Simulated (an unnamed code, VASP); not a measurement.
## Ga: VASP beside the unnamed code

Aim: how closely do two programs agree when they are given the same cell, functional and k mesh?

Calculated with the unnamed code; plane waves, with VASP 6.6.1 beside it; relaxation of cell and atoms at PBE with D3(BJ).

## 1. Starting point

It takes space group Cmce (No. 64, orthorhombic). Conventional cell: a = 4.511 Å, b = 7.645 Å, c = 4.517 Å, α = 90.00°, β = 90.00°, γ = 90.00°. Ga has 5 Ga at 2.44 to 2.74 Å nearest.

## 2. VASP: relaxation of cell and atoms, PBE with D3(BJ)

The relaxed volume is the usual yardstick between codes: its relative difference is about their pressure difference at one cell divided by the bulk modulus.

Lines of VASP's logs that name or quote its potential files are left out.

File INCAR:

```
SYSTEM = Ga
PREC = Accurate
ENCUT = 520
EDIFF = 1E-06
NELM = 100
ISMEAR = -1
SIGMA = 0.05
LREAL = .FALSE.
ALGO = Normal
GGA = PE
IVDW = 12
NBANDS = 32
LORBIT = 11
LWAVE = .FALSE.
LCHARG = .FALSE.
KPAR = 4
IBRION = 2
NSW = 60
ISIF = 3
EDIFFG = -0.01
```

File POSCAR:

```
Ga
1.0
    2.2553500000     -3.8224000000      0.0000000000
    2.2553500000      3.8224000000      0.0000000000
    0.0000000000      0.0000000000      4.5167000000
Ga
4
Direct
    0.8475000000      0.1525000000      0.9215000000
    0.3475000000      0.6525000000      0.5785000000
    0.1525000000      0.8475000000      0.0785000000
    0.6525000000      0.3475000000      0.4215000000
```

File KPOINTS:

```
Automatic mesh
0
Gamma
7 7 6
0 0 0
```

Potentials, in the order of the species: Ga_d (PBE family, release 64).

Started as:

```
$ mpirun -np 4 vasp_std
```

Numbers of over 12 decimals in the logs are rounded to 6 here.

What it wrote:

```text
[banner, memory and clock lines left out]
running    4 mpi-ranks, on    1 nodes
 distrk:  each k-point on    1 cores,    4 groups
 distr:  one band on    1 cores,    1 groups

 POSCAR found type information on POSCAR Ga
 POSCAR found :  1 types and       4 ions
 LDA part: xc-table for (Slater+PW92), standard interpolation
 POSCAR, INCAR and KPOINTS ok, starting setup
 FFT: planning ... GRIDC
 FFT: planning ... GRID_SOFT
 FFT: planning ... GRID
 WAVECAR not read
 entering main loop
       N       E                     dE             d eps       ncg     rms          rms(c)
DAV:   1     0.352082455005E+03    0.35208E+03   -0.26156E+04  4168   0.309E+03
DAV:   2     0.285789070421E+02   -0.32350E+03   -0.31760E+03  4256   0.555E+02
DAV:   3    -0.105736497654E+02   -0.39153E+02   -0.38786E+02  4768   0.150E+02
DAV:   4    -0.116435522361E+02   -0.10699E+01   -0.10671E+01  4584   0.292E+01
DAV:   5    -0.116667265110E+02   -0.23174E-01   -0.23173E-01  5048   0.434E+00    0.255E+00
DAV:   6    -0.115840928699E+02    0.82634E-01   -0.20575E-01  5016   0.638E+00    0.140E+00
DAV:   7    -0.115678540293E+02    0.16239E-01   -0.62334E-02  5776   0.283E+00    0.307E-01
DAV:   8    -0.115668186004E+02    0.10354E-02   -0.15216E-02  4616   0.140E+00    0.498E-02
DAV:   9    -0.115669697584E+02   -0.15116E-03   -0.11604E-03  4592   0.375E-01    0.258E-02
DAV:  10    -0.115669779605E+02   -0.82021E-05   -0.22040E-04  4872   0.166E-01    0.687E-03
DAV:  11    -0.115669816768E+02   -0.37163E-05   -0.38327E-05  4784   0.720E-02    0.557E-03
DAV:  12    -0.115669808378E+02    0.83895E-06   -0.15140E-05  4856   0.485E-02    0.103E-03
DAV:  13    -0.115669808419E+02   -0.40836E-08   -0.12568E-06  3064   0.112E-02
   1 F= -.12758176E+02 E0= -.12754056E+02  d E =-.127582E+02
[... from here on, the cycles between the ionic steps are left out ...]
   2 F= -.12781644E+02 E0= -.12777676E+02  d E =-.234676E-01
   3 F= -.12782024E+02 E0= -.12778049E+02  d E =-.238474E-01
   4 F= -.12784218E+02 E0= -.12780647E+02  d E =-.219444E-02
  15 F= -.12786326E+02 E0= -.12783343E+02  d E =-.723166E-04
  16 F= -.12786330E+02 E0= -.12783341E+02  d E =-.764994E-04
  17 F= -.12786330E+02 E0= -.12783342E+02  d E =-.763198E-04
  18 F= -.12786369E+02 E0= -.12783332E+02  d E =-.390917E-04
  19 F= -.12786345E+02 E0= -.12783300E+02  d E =-.148725E-04
  20 F= -.12786364E+02 E0= -.12783327E+02  d E =-.347580E-04
  21 F= -.12786487E+02 E0= -.12783496E+02  d E =-.122855E-03
  22 F= -.12786476E+02 E0= -.12783501E+02  d E =-.111131E-03
  23 F= -.12786487E+02 E0= -.12783501E+02  d E =-.122055E-03
  24 F= -.12786559E+02 E0= -.12783584E+02  d E =-.727804E-04
  25 F= -.12786657E+02 E0= -.12783702E+02  d E =-.170229E-03
  26 F= -.12786659E+02 E0= -.12783740E+02  d E =-.171993E-03
 curvature:  -2.26 expect dE=-0.202E-03 dE for cont linesearch -0.139E-04
 ZBRENT: bracketing found
 ZBRENT: interpolating
 opt :   6.6415  next Energy=   -12.786688 (dE=-0.202E-03)
 bond charge predicted
       N       E                     dE             d eps       ncg     rms          rms(c)
DAV:   1    -0.115900660955E+02    0.21571E-03   -0.11861E-01  4224   0.208E+00    0.557E-02
DAV:   2    -0.115902717873E+02   -0.20569E-03   -0.26118E-03  6104   0.455E-01    0.322E-02
DAV:   3    -0.115902474424E+02    0.24345E-04   -0.59611E-05  5048   0.817E-02    0.606E-03
DAV:   4    -0.115902488698E+02   -0.14274E-05   -0.19848E-05  4376   0.422E-02    0.267E-03
DAV:   5    -0.115902487561E+02    0.11371E-06   -0.84842E-07  2464   0.879E-03
  27 F= -.12786690E+02 E0= -.12783754E+02  d E =-.203544E-03
 curvature:  -5.13 expect dE=-0.616E-04 dE for cont linesearch -0.311E-08
 trial: gam= 0.07611 g(F)=  0.918E-05 g(S)=  0.283E-05 ort = 0.239E-06 (trialstep = 0.239E+01)
 search vector abs. value=  0.126E-04
 reached required accuracy - stopping structural energy minimisation
```

Hardware: 4 MPI ranks of AMD EPYC 7R43 (Zen 3), shared host.

OUTCAR, selected parts (step 2):

```text
ion  position               nearest neighbor table
   1  0.847  0.153  0.922-   3 2.44   4 2.71   4 2.71   2 2.74   2 2.74   3 2.79   3 2.79
   2  0.347  0.653  0.578-   4 2.44   3 2.71   3 2.71   1 2.74   1 2.74   4 2.79   4 2.79
   3  0.153  0.847  0.078-   1 2.44   2 2.71   2 2.71   4 2.74   4 2.74   1 2.79   1 2.79
   4  0.653  0.347  0.422-   2 2.44   1 2.71   1 2.71   3 2.74   3 2.74   2 2.79   2 2.79

  LATTYP: Found a base centered orthorhombic cell.
 ALAT       =     4.5107000000
 B/A-ratio  =     1.6948145521
 C/A-ratio  =     1.0013301705

 Subroutine GETGRP returns: Found  8 space group operations
 (whereof  4 operations were pure point group operations)

The static configuration has the point symmetry C_2h.
 The point group associated with its full space group is D_2h.

 Found     64 irreducible k-points:

   k-points           NKPTS =     64   k-points in BZ     NKDIM =     64   number of bands    NBANDS=     32

   dimension x,y,z NGX =    36 NGY =   36 NGZ =   36
   dimension x,y,z NGXF=    72 NGYF=   72 NGZF=   72

   ENCUT  =  520.0 eV  38.22 Ry    6.18 a.u.   8.25  8.25  8.40*2*pi/ulx,y,z

   NELECT =      52.0000    total number of electrons

 k-points in reciprocal lattice and weights: Automatic mesh
   0.00000000  0.00000000  0.00000000       0.003
   0.14285714  0.00000000  0.00000000       0.014
   0.28571429  0.00000000  0.00000000       0.014
   0.42857143  0.00000000  0.00000000       0.014
   0.14285714  0.14285714  0.00000000       0.007
   0.28571429  0.14285714  0.00000000       0.014
   0.42857143  0.14285714  0.00000000       0.014
  -0.42857143  0.14285714  0.00000000       0.014
  -0.28571429  0.14285714  0.00000000       0.014
[...]
0.42857143  0.42857143  0.50000000       0.007
  -0.42857143  0.42857143  0.50000000       0.007

 Edisp (eV)   -1.19638

 average (electrostatic) potential at core
       1 -65.3539       2 -65.3539       3 -65.3539       4 -65.3539

 E-fermi :   5.1944

 k-point     1 :       0.0000    0.0000    0.0000
  band No.  band energies     occupation
    ...
     22       0.7976      2.00000
     23       1.2380      2.00000
     24       3.4877      2.00000
     25       3.6396      2.00000
     26       4.3382      2.00000
     27       6.0676      0.00000
     28       6.1330      0.00000
     29       6.2803      0.00000
     30      10.3288      0.00000
     31      10.4989      0.00000
    ...

 k-point     2 :       0.1429    0.0000    0.0000
  band No.  band energies     occupation
    ...
     22       0.6921      2.00000
     23       1.3670      2.00000
     24       1.5528      2.00000
     25       3.8311      2.00000
     26       4.6798      1.99993
     27       5.7619      0.00002
     28       6.9184      0.00000
     29       8.2480      0.00000
     30       9.0454      0.00000
     31       9.4193      0.00000
    ...

 k-point     3 :       0.2857    0.0000    0.0000
  band No.  band energies     occupation
    ...
     22      -0.9410      2.00000
     23       1.3729      2.00000
     24       1.6240      2.00000
     25       3.3910      2.00000
     26       3.8577      2.00000
     27       7.0822      0.00000
     28       7.3836      0.00000
     29       7.8075      0.00000
     30       8.6258      0.00000
     31      10.2150      0.00000
    ...

 Edisp (eV)   -1.19644

  Total       0.00290     0.00579     0.01388     0.00000     0.00000     0.00000
  in kB       0.06001     0.11954     0.28682     0.00000     0.00000     0.00000
  external pressure =        0.16 kB  Pullay stress =        0.00 kB

  energy-cutoff  :      520.00
  volume of cell :       77.55
      direct lattice vectors                 reciprocal lattice vectors
     2.224032119 -3.826150359 -0.000000000     0.224816897 -0.130679653 -0.000000000
     2.224032119  3.826150359  0.000000000     0.224816897  0.130679653  0.000000000
     0.000000000 -0.000000000  4.556432590     0.000000000 -0.000000000  0.219469943

 POSITION                                       TOTAL-FORCE (eV/Angst)
 -----------------------------------------------------------------------------------
      2.22403     -2.63745      4.17775         0.000000      0.006788     -0.001217
      2.22403      1.18870      2.65689         0.000000      0.006788      0.001217
      2.22403      2.63745      0.37868         0.000000     -0.006788      0.001217
      2.22403     -1.18870      1.89954         0.000000     -0.006788     -0.001217
 -----------------------------------------------------------------------------------
    total drift:                                0.000000     -0.000000      0.000000

  FREE ENERGIE OF THE ION-ELECTRON SYSTEM (eV)
  ---------------------------------------------------
  free  energy   TOTEN  =       -12.7866900966 eV

  energy  without entropy=      -12.7808173169  energy(sigma->0) =      -12.78375371

 reached required accuracy - stopping structural energy minimisation

 total charge
# of ion       s       p       d       tot
------------------------------------------
    1        0.952   0.721   9.958  11.631
    2        0.952   0.721   9.958  11.631
    3        0.952   0.721   9.958  11.631
    4        0.952   0.721   9.958  11.631
--------------------------------------------------
tot          3.809   2.883  39.832  46.524

[... 3 further parts left out ...]
```

CONTCAR:

```
Ga
   1.00000000000000
     2.2240321194673509   -3.8261503593249491   -0.0000000000000000
     2.2240321194673509    3.8261503593249491    0.0000000000000000
     0.0000000000000000   -0.0000000000000000    4.5564325904872218
  Ga
     4
Direct
     0.8446609516120787    0.1553390483879212    0.9168916422644499
     0.3446609516120788    0.6553390483879213    0.5831083577355501
     0.1553390483879212    0.8446609516120787    0.0831083577355504
     0.6553390483879213    0.3446609516120788    0.4168916422644496
```

The k-mesh is coarse for a metal. Dispersion corrections of this kind ignore metallic screening and tend to overbind metals. The run keeps the 8 symmetry operations of its start, so it cannot find a distortion of lower symmetry.

## 3. The unnamed code: relaxation of cell and atoms, PBE with D3(BJ)

The unnamed code runs on its default PAW (the set named soft_2) files.

The same cell, functional, mesh and smearing now go to the unnamed code, which takes its cutoff from its data sets.

File input.yaml:

```yaml
crystal:
  lattice:
    - [2.25535, -3.8224, 0.0]
    - [2.25535, 3.8224, 0.0]
    - [0.0, 0.0, 4.5167]
  atoms:
    - { symbol: Ga, position: [0.8475, 0.1525, 0.9215] }
    - { symbol: Ga, position: [0.3475, 0.6525, 0.5785] }
    - { symbol: Ga, position: [0.1525, 0.8475, 0.0785] }
    - { symbol: Ga, position: [0.6525, 0.3475, 0.4215] }
hamiltonian:
  xc: pbe
  pseudopotentials: { kind: paw }
  dispersion: d3bj
kpoints:
  mp_grid: { grid: [7, 7, 6] }
scf:
  occupations: { method: fermi_dirac, width: 0.05 }
relax:
  f_tol: 0.01
  max_steps: 60
  cell: { stress_tol: 0.05 }
output:
  forces: true
  stress: true
```

Started as:

```
$ dft run input.yaml --threads 4 --pin off --max-ram 9216MiB --backend cpu --events-out ev --progress --plain --runs-dir out
```

What it wrote:

```text
Engine: dft, aarch64-unknown-linux-gnu
Pseudopotentials: kind: paw
Pseudopotential: Ga, paw, valence charge 13, recommended cutoff 420 eV (normal), Ga.paw
Functional definition: PBE
  parameter kappa = 0.804
  parameter beta = 0.066725
  exchange = pbe_x(kappa = kappa, mu = beta*pi^2/3)
  correlation = pbe_c(beta = beta)
Crystal: 4 atoms, lattice volume = 77.876 Å³
Basis set: ecut = 420 eV, 1517 PW (Γ), exchange–correlation on 60×60×64 points (8 copies of the dense FFT grid, shifted against one another)
Bands: 32, of which v1, the nominal top of the filled ones, is band 26 counted from 1 (25 counted from 0)
Symmetry: 8 space group operations
Space group: Cmce (ITA 64), of the structure as read, at distance tolerance 4.3e-5 Å
k-points: 64 of 294
Non-local potential: Ga, projectors of the file, l = 0: 2, l = 1: 2, l = 2: 3, l = 3: 1
PAW form: soft (Blöchl's): semilocal exchange-correlation on the pseudo side does not see the compensation charge
PAW one-centre angular grid: Ga, 590 points (default); XC on 64 Gauss nodes
Initial density: superposition of atomic densities (neutral atoms: chi_scale 0, normalization atom), corrected by the library's trained network
Initial wavefunctions: pseudopotential atomic-orbital guess
Functional: x = pbe(κ = 0.804, μ = 0.219515), c = pbe(β = 0.066725)
SCF iter   1: F=—  HF=-15133.220572 eV  |F-HF|=—  |Δ(HF+E_count)|=         —  Δρ=1.57e-3  dr2=2.16e-3  ethr=1.77e-3  ⟨swp⟩=6.0  Hψ=8011  notcnv=0  defer=3
preconditioner: auto → Kerker (q_TF=auto, 2.551 Å⁻¹)  [metal: Δε(μ)=0.061 eV  Ē_g=16.140 eV  σ=0.050 eV  W_gap=0.29  n_scr=20 (ndim 8)  ℏωp=30.3 eV  f_vac=0.005  D(μ)=0.98/eV (n_scr^D=2)]
SCF iter   2: F=—  HF=-15133.218191 eV  |F-HF|=—  |Δ(HF+E_count)|=   2.38e-3  Δρ=9.86e-4  dr2=9.65e-4  ethr=4.14e-6  ⟨swp⟩=2.0  Hψ=3882  notcnv=0  defer=5
SCF iter   3: F=—  HF=-15133.217979 eV  |F-HF|=—  |Δ(HF+E_count)|=   2.12e-4  Δρ=5.51e-4  dr2=3.96e-4  ethr=1.86e-6  ⟨swp⟩=2.0  Hψ=3292  notcnv=0  defer=5
SCF iter   4: F=—  HF=-15133.217959 eV  |F-HF|=—  |Δ(HF+E_count)|=   2.02e-5  Δρ=2.58e-4  dr2=3.63e-5  ethr=7.62e-7  ⟨swp⟩=2.6  Hψ=3720  notcnv=0  defer=5
SCF iter   5: F=—  HF=-15133.217937 eV  |F-HF|=—  |Δ(HF+E_count)|=   2.16e-5  Δρ=5.60e-5  dr2=3.05e-6  ethr=6.98e-8  ⟨swp⟩=2.0  Hψ=3672  notcnv=0  defer=5
SCF iter   6: F=—  HF=-15133.217938 eV  |F-HF|=—  |Δ(HF+E_count)|=   8.49e-7  Δρ=1.64e-5  dr2=2.15e-7  ethr=5.87e-9  ⟨swp⟩=2.0  Hψ=2396  notcnv=0  defer=5
SCF iter   7: F=-15133.217938 eV  HF=-15133.217938 eV  |F-HF|=1.45e-8  |Δ(HF+E_count)|=   4.75e-8  Δρ=6.07e-6  dr2=2.83e-8  ethr=1.92e-10  ⟨swp⟩=4.3  Hψ=7452  notcnv=0
SCF 1 converged in 7 iterations: F = -15133.217938 eV  dr2 = 2.83e-8
  greatest PAW one-centre occupation: 0.994 electrons in one spin orbital (limit 2), on the Ga atom at site 3 (counted from 0), in its partial waves of l = 2
relax step   1: F+E_penalty+E_count = -15133.21793831 eV  Δ(F+E_penalty+E_count) = +0.000e0 eV  max|allowed force component| = 4.176e-1 eV/Å  Δτ_max = 0.0000 Å  P = -0.187 GPa  Ω = 77.876 Å³  (7 SCF iters, dr2 threshold 1.00e-7 eV, accepted)
[...]
relax step   2: F+E_penalty+E_count = -15133.24295547 eV  Δ(F+E_penalty+E_count) = -2.502e-2 eV  max|allowed force component| = 5.105e-2 eV/Å  Δτ_max = 0.0245 Å  P = +0.291 GPa  Ω = 77.091 Å³  energy of the carried Pulay correction = +2.376e-4 eV  (6 SCF iters, dr2 threshold 4.00e-7 eV, accepted)
[...]
relax step   3: F+E_penalty+E_count = -15133.24594651 eV  Δ(F+E_penalty+E_count) = -2.991e-3 eV  max|allowed force component| = 1.725e-2 eV/Å  Δτ_max = 0.0043 Å  P = +0.116 GPa  Ω = 77.250 Å³  energy of the carried Pulay correction = +1.891e-4 eV  (5 SCF iters, dr2 threshold 4.00e-7 eV, accepted)
[...]
relax step   4: F+E_penalty+E_count = -15133.24630575 eV  Δ(F+E_penalty+E_count) = -3.592e-4 eV  max|allowed force component| = 1.207e-2 eV/Å  Δτ_max = 0.0045 Å  P = -0.028 GPa  Ω = 77.423 Å³  energy of the carried Pulay correction = +1.366e-4 eV  (5 SCF iters, dr2 threshold 1.61e-7 eV, accepted)
[...]
relax step   5: F+E_penalty+E_count = -15133.24641260 eV  Δ(F+E_penalty+E_count) = -1.068e-4 eV  max|allowed force component| = 3.657e-3 eV/Å  Δτ_max = 0.0046 Å  P = +0.007 GPa  Ω = 77.363 Å³  energy of the carried Pulay correction = +1.550e-4 eV  (6 SCF iters, dr2 threshold 9.11e-9 eV, accepted)
[...]
relax step   6: F+E_penalty+E_count = -15133.24623453 eV  Δ(F+E_penalty+E_count) = +1.781e-4 eV  max|allowed force component| = 3.641e-3 eV/Å  Δτ_max = 0.0000 Å  P = +0.007 GPa  Ω = 77.363 Å³  stress off target by 2.67e-2 GPa  SCF on the basis re-selected at this cell (its energy is not comparable with the rows above)  (7 SCF iters)
basis re-selected at this cell: Δ(F+E_penalty+E_count) = +1.781e-4 eV, ΔP = +0.000 GPa vs the last step (what re-selecting the basis moved, of the pressure what is left beyond the Pulay correction that the steps carried, after the strain that the cell walked since its last selection, with what the two solves' SCF thresholds leave and, on support functions, any second-order correction that the steps lacked; it is no m [...]
SCF converged after 7 iterations
Free energy (F): -15133.246235 eV
Harris-Foulkes:  -15133.246235 eV  (|F-HF|=3.64e-12)
Internal energy: -15133.240487 eV  (E = F + TS)
E sigma→0 (E₀):  -15133.243361 eV
Entropy (-TS):   -0.005747 eV (-1.437 meV/atom)
Fermi energy:    9.282411 eV
--- Per-component energies (eV) ---
  E_band       = -171.583539
  E_kinetic    = 461.995433
  E_local      = -7560.263869  (includes V_loc(G=0)·N_el)
  E_nonlocal   = 1690.785929
  E_hartree    = 3548.999222
  E_xc         = -277.832882
  E_vxc        = -233.478332  (∫ρ·V_xc dr)
  E_paw        = -7945.737749  (= ΣΔE_a)
  E_vpaw       = -1628.620725  (= ΣTr[D̂ρ^β])
  E_aug_tail   = -0.000442  (compensation charges beyond the density's cutoff)
  E_ewald      = -5049.986432
  E_disp       = -1.199697  (pairwise vdW)
  E_smearing   = -0.005747  (= −TS)
  E_closure    = -0.000000  (closes the sum)
  Σ components = -15133.246235   (vs F -15133.246235, Δ=0.00e0)
--- Forces (eV/Å), atoms counted from 1 ---
  atom   1  Ga     0.00000000     0.00364056     0.00040640
  atom   2  Ga     0.00000000     0.00364056    -0.00040640
  atom   3  Ga     0.00000000    -0.00364056    -0.00040640
  atom   4  Ga    -0.00000000    -0.00364056     0.00040640
  max |Σ_I F_I| component: 4.16e-17 eV/Å
--- Stress (GPa, compression-positive) ---
        0.013665      -0.000000       0.000000
       -0.000000      -0.020066       0.000000
        0.000000       0.000000       0.026672
  P = ⅓ Tr σ = 0.0068 GPa (0.068 kbar)
--- Relaxed structure (5 steps of the walk, 5 accepted, 1 SCFs on fresh bases) ---
  F+E_penalty+E_count = -15133.24623453 eV   max|allowed force component| = 3.641e-3 eV/Å   (the final SCF, on the basis selected at the relaxed cell)
  cell:  # Å, volume = 77.3627 Å³
    - [2.222397, -3.821991, 0.0]
    - [2.222397, 3.821991, 0.0]
    - [0.0, 0.0, 4.553973]
  atoms:
    - { symbol: Ga, position: [0.844641, 0.155359, 0.916709] }
    - { symbol: Ga, position: [0.344641, 0.655359, 0.583291] }
    - { symbol: Ga, position: [0.155359, 0.844641, 0.083291] }
    - { symbol: Ga, position: [0.655359, 0.344641, 0.416709] }
```

Wall time 14 s (4 threads of Arm Neoverse V1, shared host); peak memory 0.45 GiB; 49 s of CPU time.

## 4. Side by side

Known differences besides the PAW data sets themselves: both relaxations stop at a tolerance, which leaves soft axes loose, and VASP keeps its plane-wave basis; the cutoff is 420 eV in the unnamed code and 520 eV in VASP; VASP leaves aspherical gradient terms in its spheres out (LASPH is not set), the unnamed code keeps them; the unnamed code adds a Pulay correction to the stress that steers its cell, VASP none. Total energies have different zeros and are not compared.

The two programs side by side:

| quantity | unnamed code | VASP | difference |
| --- | --- | --- | --- |
| volume (Å³) | 77.36 | 77.55 | -0.24 % |
| edge a after relaxation, in the typed setting (Å) | 4.421 | 4.426 | -0.10 % |
| edge c after relaxation, in the typed setting (Å) | 4.554 | 4.556 | -0.05 % |

The walks stopped with 0.01 GPa left in the unnamed code and 0.02 GPa in VASP; each walk ends within a tolerance, so the volume difference is uncertain by about these residues over the bulk modulus, most in soft cells.

## 5. Results

```json
{
  "difference in volume (relaxation of cell and atoms, PBE with D3(BJ))": "-0.24 %"
}
```

What this shows: The difference in volume is -0.24 % (relaxation of cell and atoms, PBE with D3(BJ)), within the 1.2 % picked in this series as the mark of a large difference, as far as the stopping tolerances let one tell. How closely two codes agree says nothing of how well the functional describes the real material.

[Lines on the potential files, build, host, timing and source positions are cut from VASP's logs without a mark.]

[Logs are printed without paths, hosts, clocks, repeated set-up lines and the standing remarks that a program may print on its own settings, such as how far it seeks lower states.]

[Hosts, paths, dates, database ids (printed as entryN), source tags and the programs' standing remarks are cut or masked in the printed files.]
